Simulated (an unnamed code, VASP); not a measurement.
**Cross-check of SnAs between VASP and the unnamed code**

Aim: how closely do two programs agree when they are given the same cell, functional and k mesh? The cell is taken from a series of runs on this material, whose earlier steps may have relaxed, scaled, displaced or heated it; both programs get it as it stands.

Program: the unnamed code. Level of theory: plane waves, with VASP 6.6.1 beside it; LDA. Results are calculated unless marked as measured.

### 1. Set-up

Symmetry: Fm-3m, No. 225, cubic system. Conventional cell: a = 5.680 Å, b = 5.680 Å, c = 5.680 Å, α = 90.00°, β = 90.00°, γ = 90.00°. Nearest to Sn lie 6 As at 2.84 Å. Nearest to As lie 6 Sn at 2.84 Å. Farther neighbours are not listed.

As a file:

```xyz
2
Lattice="0.0000 2.8402 2.8402 2.8402 0.0000 2.8402 2.8402 2.8402 0.0000" Properties=species:S:1:pos:R:3 pbc="T T T"
Sn    2.8402    2.8402    2.8402
As    0.0000    0.0000    0.0000
```

### 2. VASP: zone-centre phonons, LDA, pair 1

Second derivatives magnify differences that forces hide, and they need a tight electronic threshold.

Lines of VASP's logs that name or quote its potential files are left out.

Input file INCAR:

```
SYSTEM = SnAs
PREC = Accurate
ENCUT = 500
EDIFF = 1E-08
NELM = 120
ISMEAR = 0
SIGMA = 0.1
LREAL = .FALSE.
ALGO = Normal
GGA = PW92
NBANDS = 15
LORBIT = 11
LWAVE = .FALSE.
LCHARG = .FALSE.
ISIF = 2
IBRION = 8
LASPH = .TRUE.
GGA_COMPAT = .FALSE.
KPAR = 2
```

Input file POSCAR:

```
SnAs
1.0
    0.0000000000      2.8402232704      2.8402232704
    2.8402232704      0.0000000000      2.8402232704
    2.8402232704      2.8402232704      0.0000000000
Sn As
1 1
Direct
    0.5000000000      0.5000000000      0.5000000000
    0.0000000000      0.0000000000      0.0000000000
```

Input file KPOINTS:

```
Automatic mesh
0
Gamma
6 6 6
0 0 0
```

Potentials, in the order of the species: Sn_d and As (LDA family, release 64).

Started as:

```
> mpirun -np 2 vasp_std
```

Numbers of over 12 decimals in the logs are rounded to 6 here.

Log:

```text
[banner, memory and clock lines left out]
running    2 mpi-ranks, on    1 nodes
 distrk:  each k-point on    1 cores,    2 groups
 distr:  one band on    1 cores,    1 groups

 POSCAR found type information on POSCAR SnAs
 POSCAR found :  2 types and       2 ions
|                                                                             |
|               ----> ADVICE to this user running VASP <----                  |
|                                                                             |
|     You enforced a specific xc type in the INCAR file but a different       |
|     [... a line on the potential file left out ...]
|     I HOPE YOU KNOW WHAT YOU ARE DOING!                                     |
|                                                                             |

 LDA part: xc-table for (Slater(with rela. corr.)+PW92), standard interpolation
 POSCAR, INCAR and KPOINTS ok, starting setup
 FFT: planning ... GRIDC
 FFT: planning ... GRID_SOFT
 FFT: planning ... GRID
 WAVECAR not read
 entering main loop
       N       E                     dE             d eps       ncg     rms          rms(c)
DAV:   1     0.109405350006E+03    0.10941E+03   -0.95134E+03   487   0.162E+03
DAV:   2    -0.177694179596E+01   -0.11118E+03   -0.10863E+03   522   0.365E+02
DAV:   3    -0.994849611582E+01   -0.81716E+01   -0.80872E+01   585   0.828E+01
DAV:   4    -0.101283943480E+02   -0.17990E+00   -0.17981E+00   592   0.136E+01
DAV:   5    -0.101329300413E+02   -0.45357E-02   -0.45357E-02   600   0.216E+00    0.287E+00
DAV:   6    -0.100267250632E+02    0.10620E+00   -0.18196E-01   731   0.433E+00    0.170E+00
DAV:   7    -0.100148211226E+02    0.11904E-01   -0.45008E-02   623   0.155E+00    0.539E-01
DAV:   8    -0.100131153614E+02    0.17058E-02   -0.48996E-03   620   0.803E-01    0.718E-02
DAV:   9    -0.100130384873E+02    0.76874E-04   -0.60421E-04   640   0.293E-01    0.663E-02
DAV:  10    -0.100130343173E+02    0.41700E-05   -0.44781E-05   599   0.504E-02    0.353E-02
DAV:  11    -0.100130307387E+02    0.35787E-05   -0.13040E-05   653   0.349E-02    0.956E-03
DAV:  12    -0.100130307209E+02    0.17738E-07   -0.23469E-06   614   0.185E-02    0.397E-03
DAV:  13    -0.100130307189E+02    0.20495E-08   -0.69921E-08   557   0.225E-03
   1 F= -.10013031E+02 E0= -.10010546E+02  d E =-.496866E-02
 Linear response reoptimize wavefunctions to high precision
DAV:   1    -0.100130306938E+02    0.25087E-07   -0.82184E-08   639   0.349E-03
DAV:   2    -0.100130306943E+02   -0.46111E-09   -0.48344E-09   564   0.456E-04
DAV:   3    -0.100130306943E+02   -0.49113E-10   -0.25834E-11   352   0.465E-05
 Linear response DOF=           2
 Linear response progress:
  Degree of freedom:   1/  2
       N       E                     dE             d eps       ncg     rms          rms(c)
RMM:   1    -0.214160898172E+00   -0.21416E+00    0.58511E-01  1120   0.123E+01
RMM:   2    -0.220115245716E+00   -0.59543E-02   -0.11625E-02  1560   0.959E-01    0.546E-02
RMM:   3    -0.220134097194E+00   -0.18851E-04   -0.89750E-04  1647   0.249E-01    0.286E-02
RMM:   4    -0.220009329511E+00    0.12477E-03   -0.56227E-05  1687   0.672E-02    0.840E-03
RMM:   5    -0.219990580869E+00    0.18749E-04   -0.66957E-06  1693   0.213E-02    0.274E-03
RMM:   6    -0.219995007061E+00   -0.44262E-05   -0.97193E-07  1750   0.687E-03    0.113E-03
RMM:   7    -0.219996389710E+00   -0.13826E-05   -0.24289E-07  1757   0.261E-03    0.681E-04
RMM:   8    -0.219995835656E+00    0.55405E-06    0.25068E-07  1681   0.110E-03    0.395E-05
RMM:   9    -0.219995486314E+00    0.34934E-06    0.21389E-07  1802   0.525E-04    0.300E-05
RMM:  10    -0.219995477258E+00    0.90560E-08    0.86212E-08  1848   0.273E-04    0.310E-05
 first order change of Fermi-energy  -0.70841E-03
 force on displaced ion       1 direction 1 :  -1.625   0.000   0.000
 Linear response progress:
  Degree of freedom:   2/  2
       N       E                     dE             d eps       ncg     rms          rms(c)
RMM:   1    -0.430287165740E-01   -0.43029E-01    0.76896E-02  1829   0.104E+00
RMM:   2    -0.441242412748E-01   -0.10955E-02   -0.16278E-03  1620   0.219E-01    0.634E-02
RMM:   3    -0.442505811055E-01   -0.12634E-03   -0.15920E-04  1661   0.649E-02    0.346E-02
RMM:   4    -0.444578162852E-01   -0.20724E-03   -0.25329E-05  1670   0.307E-02    0.527E-03
RMM:   5    -0.444896285612E-01   -0.31812E-04   -0.14825E-06  1682   0.821E-03    0.226E-03
RMM:   6    -0.444784099456E-01    0.11219E-04   -0.13026E-07  1715   0.236E-03    0.937E-04
RMM:   7    -0.444758036162E-01    0.26063E-05    0.10819E-08  1713   0.554E-04    0.533E-05
RMM:   8    -0.444758231078E-01   -0.19492E-07    0.68650E-09  1761   0.154E-04    0.153E-05
RMM:   9    -0.444757798289E-01    0.43279E-07    0.22885E-07  1809   0.595E-05    0.541E-06
RMM:  10    -0.444757862783E-01   -0.64493E-08   -0.91481E-08  1821   0.260E-05    0.249E-06
 first order change of Fermi-energy   0.10994E-02
 force on displaced ion       2 direction 1 :  -1.631   0.000   0.000
 Linear response finished
```

Parts of OUTCAR (step 2):

```text
ion  position               nearest neighbor table
   1  0.500  0.500  0.500-   2 2.84   2 2.84   2 2.84   2 2.84   2 2.84   2 2.84
   2  0.000  0.000  0.000-   1 2.84   1 2.84   1 2.84   1 2.84   1 2.84   1 2.84

  LATTYP: Found a face centered cubic cell.
 ALAT       =     5.6804465408

 Subroutine GETGRP returns: Found 48 space group operations
 (whereof 48 operations were pure point group operations)

The static configuration has the point symmetry O_h .

 Found     16 irreducible k-points:

   k-points           NKPTS =     16   k-points in BZ     NKDIM =     16   number of bands    NBANDS=     15

   dimension x,y,z NGX =    30 NGY =   30 NGZ =   30
   dimension x,y,z NGXF=    60 NGYF=   60 NGZF=   60

   ENCUT  =  500.0 eV  36.75 Ry    6.06 a.u.   7.32  7.32  7.32*2*pi/ulx,y,z

   NELECT =      19.0000    total number of electrons

 k-points in reciprocal lattice and weights: Automatic mesh
   0.00000000  0.00000000  0.00000000       0.005
   0.16666667  0.00000000  0.00000000       0.037
   0.33333333  0.00000000  0.00000000       0.037
   0.50000000  0.00000000  0.00000000       0.019
   0.16666667  0.16666667  0.00000000       0.028
   0.33333333  0.16666667  0.00000000       0.111
   0.50000000  0.16666667  0.00000000       0.111
  -0.33333333  0.16666667  0.00000000       0.111
  -0.16666667  0.16666667  0.00000000       0.056
[...]
-0.33333333  0.33333333  0.16666667       0.111
  -0.33333333  0.50000000  0.16666667       0.056

 average (electrostatic) potential at core
       1 -99.6402       2 -50.8097

  Total       -0.1533790     -0.1533790     -0.1533790     -0.0000000     -0.0000000      0.0000000
  in kB       -5.3627695     -5.3627695     -5.3627695     -0.0000000     -0.0000000      0.0000000
  external PRESSURE =      -5.3627695 kB  Pullay stress =       0.0000000 kB

  energy-cutoff  :      500.00
  volume of cell :       45.82
      direct lattice vectors                 reciprocal lattice vectors
     0.000000000  2.840223270  2.840223270    -0.176042498  0.176042498  0.176042498
     2.840223270  0.000000000  2.840223270     0.176042498 -0.176042498  0.176042498
     2.840223270  2.840223270  0.000000000     0.176042498  0.176042498 -0.176042498

 POSITION                                       TOTAL-FORCE (eV/Angst)
 -----------------------------------------------------------------------------------
      2.84022      2.84022      2.84022        -0.000000     -0.000000      0.000000
      0.00000      0.00000      0.00000         0.000000      0.000000     -0.000000
 -----------------------------------------------------------------------------------
    total drift:                                0.000000      0.000000      0.000000

 Eigenvectors and eigenvalues of the dynamical matrix
 ----------------------------------------------------

   1 f  =    2.943738 THz    18.496049 2PiTHz   98.192517 cm-1    12.174315 meV
             X         Y         Z           dx          dy          dz
      2.840223  2.840223  2.840223     0.000000    0.621333    0.000000
      0.000000  0.000000  0.000000     0.000000   -0.783546    0.000000

   2 f  =    2.943738 THz    18.496049 2PiTHz   98.192517 cm-1    12.174315 meV
             X         Y         Z           dx          dy          dz
      2.840223  2.840223  2.840223    -0.621333    0.000000    0.000000
      0.000000  0.000000  0.000000     0.783546    0.000000    0.000000

   3 f  =    2.943738 THz    18.496049 2PiTHz   98.192517 cm-1    12.174315 meV
             X         Y         Z           dx          dy          dz
      2.840223  2.840223  2.840223     0.000000    0.000000   -0.621333
      0.000000  0.000000  0.000000     0.000000    0.000000    0.783546

   4 f/i=    0.002644 THz     0.016610 2PiTHz    0.088178 cm-1     0.010933 meV
             X         Y         Z           dx          dy          dz
      2.840223  2.840223  2.840223     0.783546    0.000000    0.000000
      0.000000  0.000000  0.000000     0.621333    0.000000    0.000000

   5 f/i=    0.002644 THz     0.016610 2PiTHz    0.088178 cm-1     0.010933 meV
             X         Y         Z           dx          dy          dz
      2.840223  2.840223  2.840223     0.000000   -0.783546    0.000000
      0.000000  0.000000  0.000000     0.000000   -0.621333    0.000000

   6 f/i=    0.002644 THz     0.016610 2PiTHz    0.088178 cm-1     0.010933 meV
             X         Y         Z           dx          dy          dz
      2.840223  2.840223  2.840223     0.000000    0.000000    0.783546
      0.000000  0.000000  0.000000     0.000000    0.000000    0.621333

 ELASTIC MODULI CONTR FROM IONIC RELAXATION (kBar)
 Direction    XX          YY          ZZ          XY          YZ          ZX
 --------------------------------------------------------------------------------
 XX           0.0000      0.0000      0.0000      0.0000      0.0000      0.0000
 YY           0.0000      0.0000      0.0000      0.0000      0.0000      0.0000
 ZZ           0.0000      0.0000      0.0000      0.0000      0.0000      0.0000
 XY           0.0000      0.0000      0.0000      0.0000      0.0000      0.0000
 YZ           0.0000      0.0000      0.0000      0.0000      0.0000      0.0000
 ZX           0.0000      0.0000      0.0000      0.0000      0.0000      0.0000
 --------------------------------------------------------------------------------
```

This run has no spin polarisation. Its electron count is odd, so without a moment it is a metal by construction. The k-mesh is coarse for a metal.

### 3. The unnamed code: zone-centre phonons, LDA, pair 1

The unnamed code runs on its default PAW (the set named soft_2) files.

The same cell, functional (in two slightly different forms), mesh and smearing now go to the unnamed code.

Input file input.yaml:

```yaml
crystal:
  lattice:
    - [0.0, 2.8402232704, 2.8402232704]
    - [2.8402232704, 0.0, 2.8402232704]
    - [2.8402232704, 2.8402232704, 0.0]
  atoms:
    - { symbol: Sn, position: [0.5, 0.5, 0.5] }
    - { symbol: As, position: [0.0, 0.0, 0.0] }
kpoints:
  mp_grid: { grid: [6, 6, 6] }
hamiltonian:
  xc: lda
scf:
  occupations: { method: gaussian, width: 0.1 }
output:
  eigenvalues: true
basis:
  ecutwfc: 260.0
phonons:
  method: dfpt
```

Started as:

```
> dft run input.yaml --threads 4 --pin off --max-ram 7168MiB --backend cpu --events-out ev --progress --plain --runs-dir out
```

Log:

```text
Warning: basis.ecutwfc = 260 eV is below the records' recommended 420 eV, and the density's cutoff is lower with it unless basis.ecutrho_ratio is high enough to keep the records' density cutoff: compare with a run at a higher cutoff
Engine: dft, aarch64-unknown-linux-gnu
Pseudopotentials: kind: paw
Pseudopotential: Sn, paw, valence charge 14, recommended cutoff 420 eV (normal), Sn.paw
Pseudopotential: As, paw, valence charge 15, recommended cutoff 420 eV (normal), As.paw
Functional definition: SPW92
  exchange = slater_x
  correlation = pw_c
Crystal: 2 atoms, lattice volume = 45.823 Å³
Basis set: ecut = 260 eV, 411 PW (Γ), exchange–correlation on 48×48×48 points (8 copies of the dense FFT grid, shifted against one another)
Bands: 19, of which v1, the nominal top of the filled ones, is band 15 counted from 1 (14 counted from 0)
Symmetry: 48 space group operations
k-points: 30 of 216 (irreducible under 8 space group operations, time reversal used)
Non-local potential: Sn, projectors of the file, l = 0: 2, l = 1: 2, l = 2: 2, l = 3: 2
Non-local potential: As, projectors of the file, l = 0: 2, l = 1: 2, l = 2: 3, l = 3: 1
PAW form: soft (Blöchl's): semilocal exchange-correlation on the pseudo side does not see the compensation charge
PAW frozen core: Sn, regenerated for the run's functional, and the local potential with it (the file was generated under x = pbe(κ = 0.804, μ = 0.219515), c = pbe(β = 0.066725))
PAW frozen core: As, regenerated for the run's functional, and the local potential with it (the file was generated under x = pbe(κ = 0.804, μ = 0.219515), c = pbe(β = 0.066725))
PAW one-centre angular grid: Sn, 590 points (default); XC on 64 Gauss nodes
PAW one-centre angular grid: As, 590 points (default); XC on 64 Gauss nodes
Initial density: superposition of atomic densities (neutral atoms: chi_scale 0, normalization atom), corrected by the library's trained network
Initial wavefunctions: pseudopotential atomic-orbital guess
Functional: x = slater, c = lda
SCF iter   1: F=—  HF=-10652.662109 eV  |F-HF|=—  |Δ(HF+E_count)|=         —  Δρ=1.09e-2  dr2=2.36e-2  ethr=1.77e-3  ⟨swp⟩=5.1  Hψ=2486  notcnv=0
preconditioner: auto → none  [insulator: Δε(μ)=0.146 eV  Ē_g=18.427 eV  σ=0.100 eV  W_gap=0.70  n_scr=14 (ndim 8)  ℏωp=23.9 eV  f_vac=0.000  D(μ)=1.11/eV (n_scr^D=8)  ε∞_Penn≈2.7]
SCF iter   2: F=—  HF=-10652.605212 eV  |F-HF|=—  |Δ(HF+E_count)|=   5.69e-2  Δρ=3.91e-3  dr2=4.23e-3  ethr=8.14e-5  ⟨swp⟩=2.0  Hψ=1369  notcnv=0  defer=9
SCF iter   3: F=—  HF=-10652.601986 eV  |F-HF|=—  |Δ(HF+E_count)|=   3.23e-3  Δρ=1.18e-3  dr2=4.13e-4  ethr=1.46e-5  ⟨swp⟩=2.0  Hψ=710  notcnv=0  defer=9
SCF iter   4: F=—  HF=-10652.601790 eV  |F-HF|=—  |Δ(HF+E_count)|=   1.96e-4  Δρ=1.38e-4  dr2=8.12e-6  ethr=1.43e-6  ⟨swp⟩=2.4  Hψ=804  notcnv=0  defer=9
SCF iter   5: F=—  HF=-10652.601787 eV  |F-HF|=—  |Δ(HF+E_count)|=   3.38e-6  Δρ=2.00e-5  dr2=1.37e-7  ethr=2.80e-8  ⟨swp⟩=2.1  Hψ=680  notcnv=0  defer=9
SCF iter   6: F=—  HF=-10652.601789 eV  |F-HF|=—  |Δ(HF+E_count)|=   2.49e-6  Δρ=4.50e-6  dr2=6.06e-9  ethr=4.73e-10  ⟨swp⟩=2.0  Hψ=999  notcnv=0  defer=9
SCF iter   7: F=—  HF=-10652.601789 eV  |F-HF|=—  |Δ(HF+E_count)|=  4.29e-10  Δρ=8.62e-7  dr2=8.82e-11  ethr=2.09e-11  ⟨swp⟩=2.0  Hψ=825  notcnv=0  defer=9
SCF iter   8: F=-10652.601789 eV  HF=-10652.601789 eV  |F-HF|=1.82e-12  |Δ(HF+E_count)|=  1.09e-10  Δρ=3.26e-8  dr2=1.69e-13  ethr=1.00e-12  ⟨swp⟩=6.2  Hψ=2365  notcnv=0
SCF 1 converged in 8 iterations: F = -10652.601789 eV  dr2 = 1.69e-13
  greatest PAW one-centre occupation: 0.999 electrons in one spin orbital (limit 2), on the Sn atom at site 0 (counted from 0), in its partial waves of l = 2
DFPT response loops at Γ: preconditioner auto → Kerker (q_TF=auto, 2.528 Å⁻¹) (partly filled bands, converged f_vac=0.000); β = 1.00, the filter's whole step (`scf.mixing.beta` (0.50) is not read by the response loops under this deck's `scf.mixing.preconditioner`; to damp them name `kerker` or `kerker_dos`, under which they read `scf.mixing.beta`, and type it under 1.00, their step now; both keys bind the ground state too); Broyden in place of MSR1
SCF converged after 8 iterations
Free energy (F): -10652.601789 eV
Harris-Foulkes:  -10652.601789 eV  (|F-HF|=1.82e-12)
Internal energy: -10652.596846 eV  (E = F + TS)
E sigma→0 (E₀):  -10652.599318 eV
Entropy (-TS):   -0.004944 eV (-2.472 meV/atom)
Fermi energy:    10.827123 eV
--- Per-component energies (eV) ---
  E_band       = -305.919315
  E_kinetic    = 295.310378
  E_local      = -2454.372474  (includes V_loc(G=0)·N_el)
  E_nonlocal   = -687.087508
  E_hartree    = 1432.527264
  E_xc         = -459.352332
  E_vxc        = -179.832662  (∫ρ·V_xc dr)
  E_paw        = -5755.500425  (= ΣΔE_a)
  E_vpaw       = -144.991441  (= ΣTr[D̂ρ^β])
  E_aug_tail   = -0.000158  (compensation charges beyond the density's cutoff)
  E_ewald      = -3026.621720
  E_core_change = 2.500128  (= ΣΔE_core)
  E_smearing   = -0.004944  (= −TS)
  E_closure    = -0.000000  (closes the sum)
  Σ components = -10652.601789   (vs F -10652.601789, Δ=0.00e0)
--- Band table (eV; the first three rows and the last of 30) ---
  k-point 0: bands = [... 11 lower, 8.3955, 10.0079, 10.0079, 10.0079, 16.6650, 16.6650, 16.6650, 17.3027]
  k-point 1: bands = [... 11 lower, 6.4119, 10.0525, 10.0525, 11.2985, 15.1331, 15.1331, 15.2699, 17.2933]
  k-point 2: bands = [... 11 lower, 3.8879, 10.2652, 10.2652, 11.9255, 13.3342, 13.3342, 13.9993, 18.7481]
  k-point 29: bands = [... 11 lower, 4.1837, 5.6420, 6.8518, 10.4196, 15.1518, 15.5890, 18.8092, 19.3313]
--- Phonons (Γ-DFPT): 2 representative perturbations + reference, on 30 of 216 k-points (Σ response iterations 6) ---
  k mesh reduced under 8 symmetry operations, with k and −k counted as one. Each operation leaves every solved perturbation unchanged. A smaller set is not used because it would not reduce the number of displacements times k-points to solve
  ASR residual: 2.529e-5 → 0.000e0 eV/Å²; symmetrization residual: 6.354e-7 eV/Å²
  ASR residual per site (eV/Å²): 2.28e-5 2.53e-5
  Γ frequencies (cm⁻¹): 0.00 0.00 0.00 100.39 100.39 100.39
  non-analytic LO–TO correction: not included (Born effective charges unavailable; polar crystals: no LO–TO splitting at Γ)
```

Run time: 2.9 s. Hardware: 4 threads of Arm Neoverse N1, shared host; peak memory 0.41 GiB.

In the SCF lines HF is the Harris–Foulkes energy and dr2 the Hartree energy of the density residual, in eV; the loop may stop once dr2 is under the threshold and the program's other checks hold. Hψ counts applications of the Hamiltonian.

(Part 1 of 2 ends here.)

[Lines on the potential files, build, host, timing and source positions are cut from VASP's logs without a mark.]

[Logs are printed without paths, hosts, clocks, repeated set-up lines and the standing remarks that a program may print on its own settings, such as how far it seeks lower states.]

[Hosts, paths, dates, database ids (printed as entryN), source tags and the programs' standing remarks are cut or masked in the printed files.]

[VASP runs that did not converge can be left out without a line of their own.]
